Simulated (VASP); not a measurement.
# Nd3Si2I in VASP: notebook, part 2 of 2

VASP 6.6.1. Earlier steps stand in the parts before.

**5. Relaxation of cell and atoms, PBE**

This run uses another cell than the first one, of 29.09 Å³/atom.

Input file INCAR:

```
SYSTEM = Nd3Si2I
PREC = Accurate ; ENCUT = 500
EDIFF = 1E-7 ; ISMEAR = 0
SIGMA = 0.15 ; LREAL = .False.
LASPH = .True. ; NELM = 200
ALGO = Normal ; ISIF = 3
LWAVE = .False. ; LCHARG = .False.
GGA = PE ; IBRION = 2
NSW = 36 ; EDIFFG = -0.08
GGA_COMPAT = .False. ; NELMIN = 4
LMAXMIX = 6
```

Input file KPOINTS:

```
regular mesh
0
Gamma
  2 2 2
  0 0 0
```

Input file POSCAR:

```
Nd3Si2I
1.0
    5.6595621700      0.0000000000      0.0000000000
    0.0000000000      5.6595621700      0.0000000000
    0.0000000000      0.0000000000      5.4497998300
Nd Si I
3 2 1
Direct
    0.0000000000      0.5000000000      0.0015823400
    0.5000000000      0.0000000000      0.9984176600
    0.5000000000      0.5000000000      0.5000000000
    0.0000000000      0.0000000000      0.2612799100
    0.0000000000      0.0000000000      0.7387200900
    0.5000000000      0.5000000000      0.0000000000
```

Potentials or basis: VASP PAW PBE potentials, release 64 (Nd_3, Si, I), 4f in core.

Launch:

```sh
cat potpaw_PBE.64/Nd_3/POTCAR potpaw_PBE.64/Si/POTCAR potpaw_PBE.64/I/POTCAR > POTCAR
mpirun -np 1 vasp_std > vasp.out
```

OUTCAR:

```text
SYSTEM = Nd3Si2I
   PREC = Accurate
   ENCUT = 500
   EDIFF = 1E-7
   ISMEAR = 0
   LREAL = .False.
   LASPH = .True.
   NELM = 200
   ISIF = 3
   GGA = PE
   IBRION = 2
   NSW = 36
   EDIFFG = -0.08
   NELMIN = 4

 ion  position               nearest neighbor table
   1  0.000  0.500  0.002-   6 2.83   6 2.83   4 3.16   4 3.16   5 3.17   5 3.17
   2  0.500  0.000  0.998-   6 2.83   6 2.83   5 3.16   5 3.16   4 3.17   4 3.17
   3  0.500  0.500  0.500-   6 2.72   6 2.72
   4  0.000  0.000  0.261-   5 2.60   5 2.85   1 3.16   1 3.16   2 3.17   2 3.17
   5  0.000  0.000  0.739-   4 2.60   4 2.85   2 3.16   2 3.16   1 3.17   1 3.17
   6  0.500  0.500  0.000-   3 2.72   3 2.72   1 2.83   2 2.83   2 2.83   1 2.83

  LATTYP: Found a simple tetragonal cell.
 ALAT       =     5.6595621700
 C/A-ratio  =     0.9629366489

  Lattice vectors:

 A1 = (   5.6595621700,   0.0000000000,   0.0000000000)
[... 300 lines left out ...]
      6     -15.9856      2.00000
[... 175 lines left out ...]
     27       5.0922      0.00000
     28       5.7047      0.00000

[... ionic steps 4 to 27 ...]

--------------------------------------- Ionic step       28  -------------------------------------------

 number of electron      47.9999997 magnetization

------------------------ aborting loop because EDIFF is reached ----------------------------------------
[... 75 lines left out ...]
--------------------------------------- Ionic step       30  -------------------------------------------

 number of electron      47.9999998 magnetization

 Free energy of the ion-electron system (eV)
  ---------------------------------------------------
  ext. energy  EPLUGINS =         0.00000000
  ---------------------------------------------------
  free energy    TOTEN  =       -26.13168799 eV

  energy without entropy =      -26.05568353  energy(sigma->0) =      -26.09368576

 E-fermi :   3.8869     XC(G=0):  -8.8413

 val. band max:        3.8659003084   @ k =   0.5000   0.0000   0.0000
 cond. band min:       3.9494582943   @ k =   0.5000   0.5000   0.5000
 fundamental gap:      0.0835579859
 Fermi energy:         3.8868614299

 k-point     1 :       0.0000    0.0000    0.0000
  band No.  band energies     occupation
      1     -35.5002      2.00000
      2     -34.4920      2.00000
      3     -34.4683      2.00000
      4     -16.7202      2.00000
      5     -16.5753      2.00000
      6     -16.5753      2.00000
[... 208 lines left out ...]
  FREE ENERGIE OF THE ION-ELECTRON SYSTEM (eV)
  ---------------------------------------------------
  free  energy   TOTEN  =       -26.1316879878 eV

  energy  without entropy=      -26.0556835323  energy(sigma->0) =      -26.09368576

 reached required accuracy - stopping structural energy minimisation
```

OSZICAR:

```text
N       E                     dE             d eps       ncg     rms          rms(c)
DAV:   1     0.383150344568E+03    0.38315E+03   -0.21396E+04   336   0.150E+03
DAV:   2     0.240951174848E+01   -0.38074E+03   -0.37373E+03   396   0.360E+02
DAV:   3    -0.242940617527E+02   -0.26704E+02   -0.26370E+02   532   0.767E+01
[... 366 lines left out ...]
DAV:   5    -0.261316798371E+02   -0.20009E-04   -0.15256E-04   452   0.487E-02    0.270E-02
DAV:   6    -0.261316899703E+02   -0.10133E-04   -0.26453E-05   552   0.223E-02    0.144E-02
DAV:   7    -0.261316887486E+02    0.12217E-05   -0.91943E-06   552   0.132E-02    0.361E-03
DAV:   8    -0.261316879154E+02    0.83322E-06   -0.77532E-07   404   0.459E-03    0.132E-03
DAV:   9    -0.261316879878E+02   -0.72441E-07   -0.94285E-08   220   0.126E-03
  30 F= -.26131688E+02 E0= -.26093686E+02  d E =-.380937E-02
```

CONTCAR:

```text
Nd3Si2I
   1.00000000000000
     5.8506794820337253    0.0000000000000000    0.0000000000000000
    -0.0000000000000000    5.8506794820337253   -0.0000000000000000
     0.0000000000000000    0.0000000000000000    6.0416615665615172
  Nd              Si              I
     3     2     1
Direct
     0.0000000000000000    0.5000000000000000    0.0033869264532726
     0.5000000000000000    0.0000000000000000    0.9966130735467276
     0.5000000000000000    0.5000000000000000    0.5000000000000000
     0.0000000000000000    0.0000000000000000    0.1967622874053198
     0.0000000000000000    0.0000000000000000    0.8032377125946804
     0.5000000000000000    0.5000000000000000    0.0000000000000000

  0.00000000E+00  0.00000000E+00  0.00000000E+00
  0.00000000E+00  0.00000000E+00  0.00000000E+00
  0.00000000E+00  0.00000000E+00  0.00000000E+00
  0.00000000E+00  0.00000000E+00  0.00000000E+00
  0.00000000E+00  0.00000000E+00  0.00000000E+00
  0.00000000E+00  0.00000000E+00  0.00000000E+00
```

Run time: 6.4 min. Hardware: 1 thread of Intel Xeon 6975P-C (Granite Rapids), shared host; peak memory 0.27 GiB.

Results:

```yaml
Free_energy: -26.1317 eV
Relaxed_volume: 34.47 Å³/atom
Relaxed_cell: a = 5.851 Å, b = 5.851 Å, c = 6.042 Å, α = 90.00°, β = 90.00°, γ = 90.00°
Space_group_after_relaxing_to_0.1_Å: P4/mmm (No. 123)
Energy_gained_by_relaxing: 143.6 meV/atom
Ionic_steps: 30
Pressure_after_relaxing: 0.0 GPa
Largest_force_after_relaxing: 0.034 eV/Å
Band_gap_on_the_k_mesh: zero (bands 24 and 25 overlap by 0.65 eV)
```

Forces on the atoms (eV/Å):
```
Nd   0.000  0.000 -0.017
Nd   0.000  0.000  0.017
Nd   0.000  0.000  0.000
Si   0.000  0.000 -0.034
Si   0.000  0.000  0.034
I    0.000  0.000  0.000
```

Stress tensor (GPa, compression positive):
```
-0.06  0.00  0.00
 0.00 -0.06  0.00
 0.00  0.00  0.26
```

Step by step:
```
step  energy change (eV)  largest force (eV/Å)  pressure (GPa)  volume (Å³)
   1              0.0000                0.1580            7.71       174.56
   2             -0.3006                0.2409           -3.35       212.40
   3             -0.4789                0.1246           -0.02       196.59
   4             -0.4788                0.1203            0.10       196.13
   5             -0.4851                0.2155            0.11       196.36
   6             -0.4861                0.2692            0.13       196.48
   7             -0.4921                0.3444            0.03       197.07
   8             -0.5145                0.4990           -0.27       198.85
   9             -0.5394                0.3771           -0.77       202.40
  10             -0.5397                0.4227           -0.70       201.80
  11             -0.5417                0.4093           -0.70       201.88
  12             -0.5469                0.3677           -0.71       202.13
  13             -0.5545                0.2785           -0.72       202.63
  14             -0.5559                0.0715           -0.67       203.62
  15             -0.5577                0.1688           -0.70       203.18
  16             -0.5682                0.1600           -0.63       202.92
  17             -0.5970                0.1542           -0.40       202.15
  18             -0.6482                0.1741            0.14       200.59
  19             -0.7295                0.1072            1.45       197.39
  20             -0.6070                0.8705            5.06       190.68
  21             -0.7532                0.0199            2.09       195.84
  22             -0.7539                0.1422            2.60       194.70
  23             -0.7748                0.1694            2.48       195.61
  24             -0.7962                0.2145            2.35       197.54
  25             -0.8240                0.1148            1.72       199.64
  26             -0.8578                0.1394            0.03       206.05
  27             -0.8578                0.1335            0.07       205.87
  28             -0.8583                0.1246            0.07       205.97
  29             -0.8597                0.0967            0.06       206.25
  30             -0.8616                0.0345            0.05       206.81
```

Final structure:
```yaml
crystal:
  lattice:
    - [5.85068, 0.00000, 0.00000]
    - [0.00000, 5.85068, 0.00000]
    - [0.00000, 0.00000, 6.04166]
  atoms:
    - { symbol: Nd, position: [0.00000, 0.50000, 0.00339] }
    - { symbol: Nd, position: [0.50000, 0.00000, 0.99661] }
    - { symbol: Nd, position: [0.50000, 0.50000, 0.50000] }
    - { symbol: Si, position: [0.00000, 0.00000, 0.19676] }
    - { symbol: Si, position: [0.00000, 0.00000, 0.80324] }
    - { symbol: I, position: [0.50000, 0.50000, 0.00000] }
```

Caveat: the k points lie up to 0.54 Å⁻¹ apart in the final cell, too coarse for converged energies and pressures of a metal; the volume moved by over 15 % at a fixed basis, so the end points are rough; spin-orbit coupling is left out, which moves the levels of the heavy elements; the 4f electrons are frozen in the core, so they carry no moment and show no levels; the run has no spin polarisation; the relaxation stopped at a loose force limit of 0.08 eV/Å, so its end isn't a converged minimum. Spin polarisation is off, so any magnetic state and its effect on volume and gap are missing.

**6. Summary**

```csv
task,cell,k mesh,gap on the mesh (eV),pressure (GPa),relaxed volume (Å³/atom),largest force (eV/Å)
single point,"a = 3.621, b = 3.621, c = 12.840 Å, 6 atoms, atomic positions A",3 × 3 × 1,none,0.1,-,0.08
single point,"a = 5.848, b = 5.848, c = 6.069 Å, 6 atoms, atomic positions B",2 × 2 × 2,none,0.1,-,0.02
relaxation of cell and atoms,"relaxed from a = 4.542, b = 4.542, c = 7.736 Å, 6 atoms, atomic positions C",3 × 3 × 2,none,0.0,48.16,0.02
relaxation of cell and atoms,"relaxed from a = 5.660, b = 5.660, c = 5.450 Å, 6 atoms, atomic positions D",2 × 2 × 2,none,0.0,34.47,0.03
```

Alike in all rows: level PBE; potentials or basis VASP PAW PBE potentials, release 64 (Nd_3, Si, I), 4f in core; no spin polarisation; cutoff (eV) 500; smearing gaussian 0.15 eV.

Caveats: all runs use coarse meshes; spin-orbit coupling is left out, which moves the levels of the heavy elements; the 4f electrons are frozen in the core, so they carry no moment and show no levels; the run has no spin polarisation; the volume moved by over 15 % at a fixed basis, so the end points are rough (at least some runs); the electronic state changed during the relaxation (at least some runs); the relaxation stopped at a loose force limit of 0.08 eV/Å, so its end isn't a converged minimum (at least some runs).

Total energies depend on the potentials used, so only differences within one code and one set of settings carry meaning.
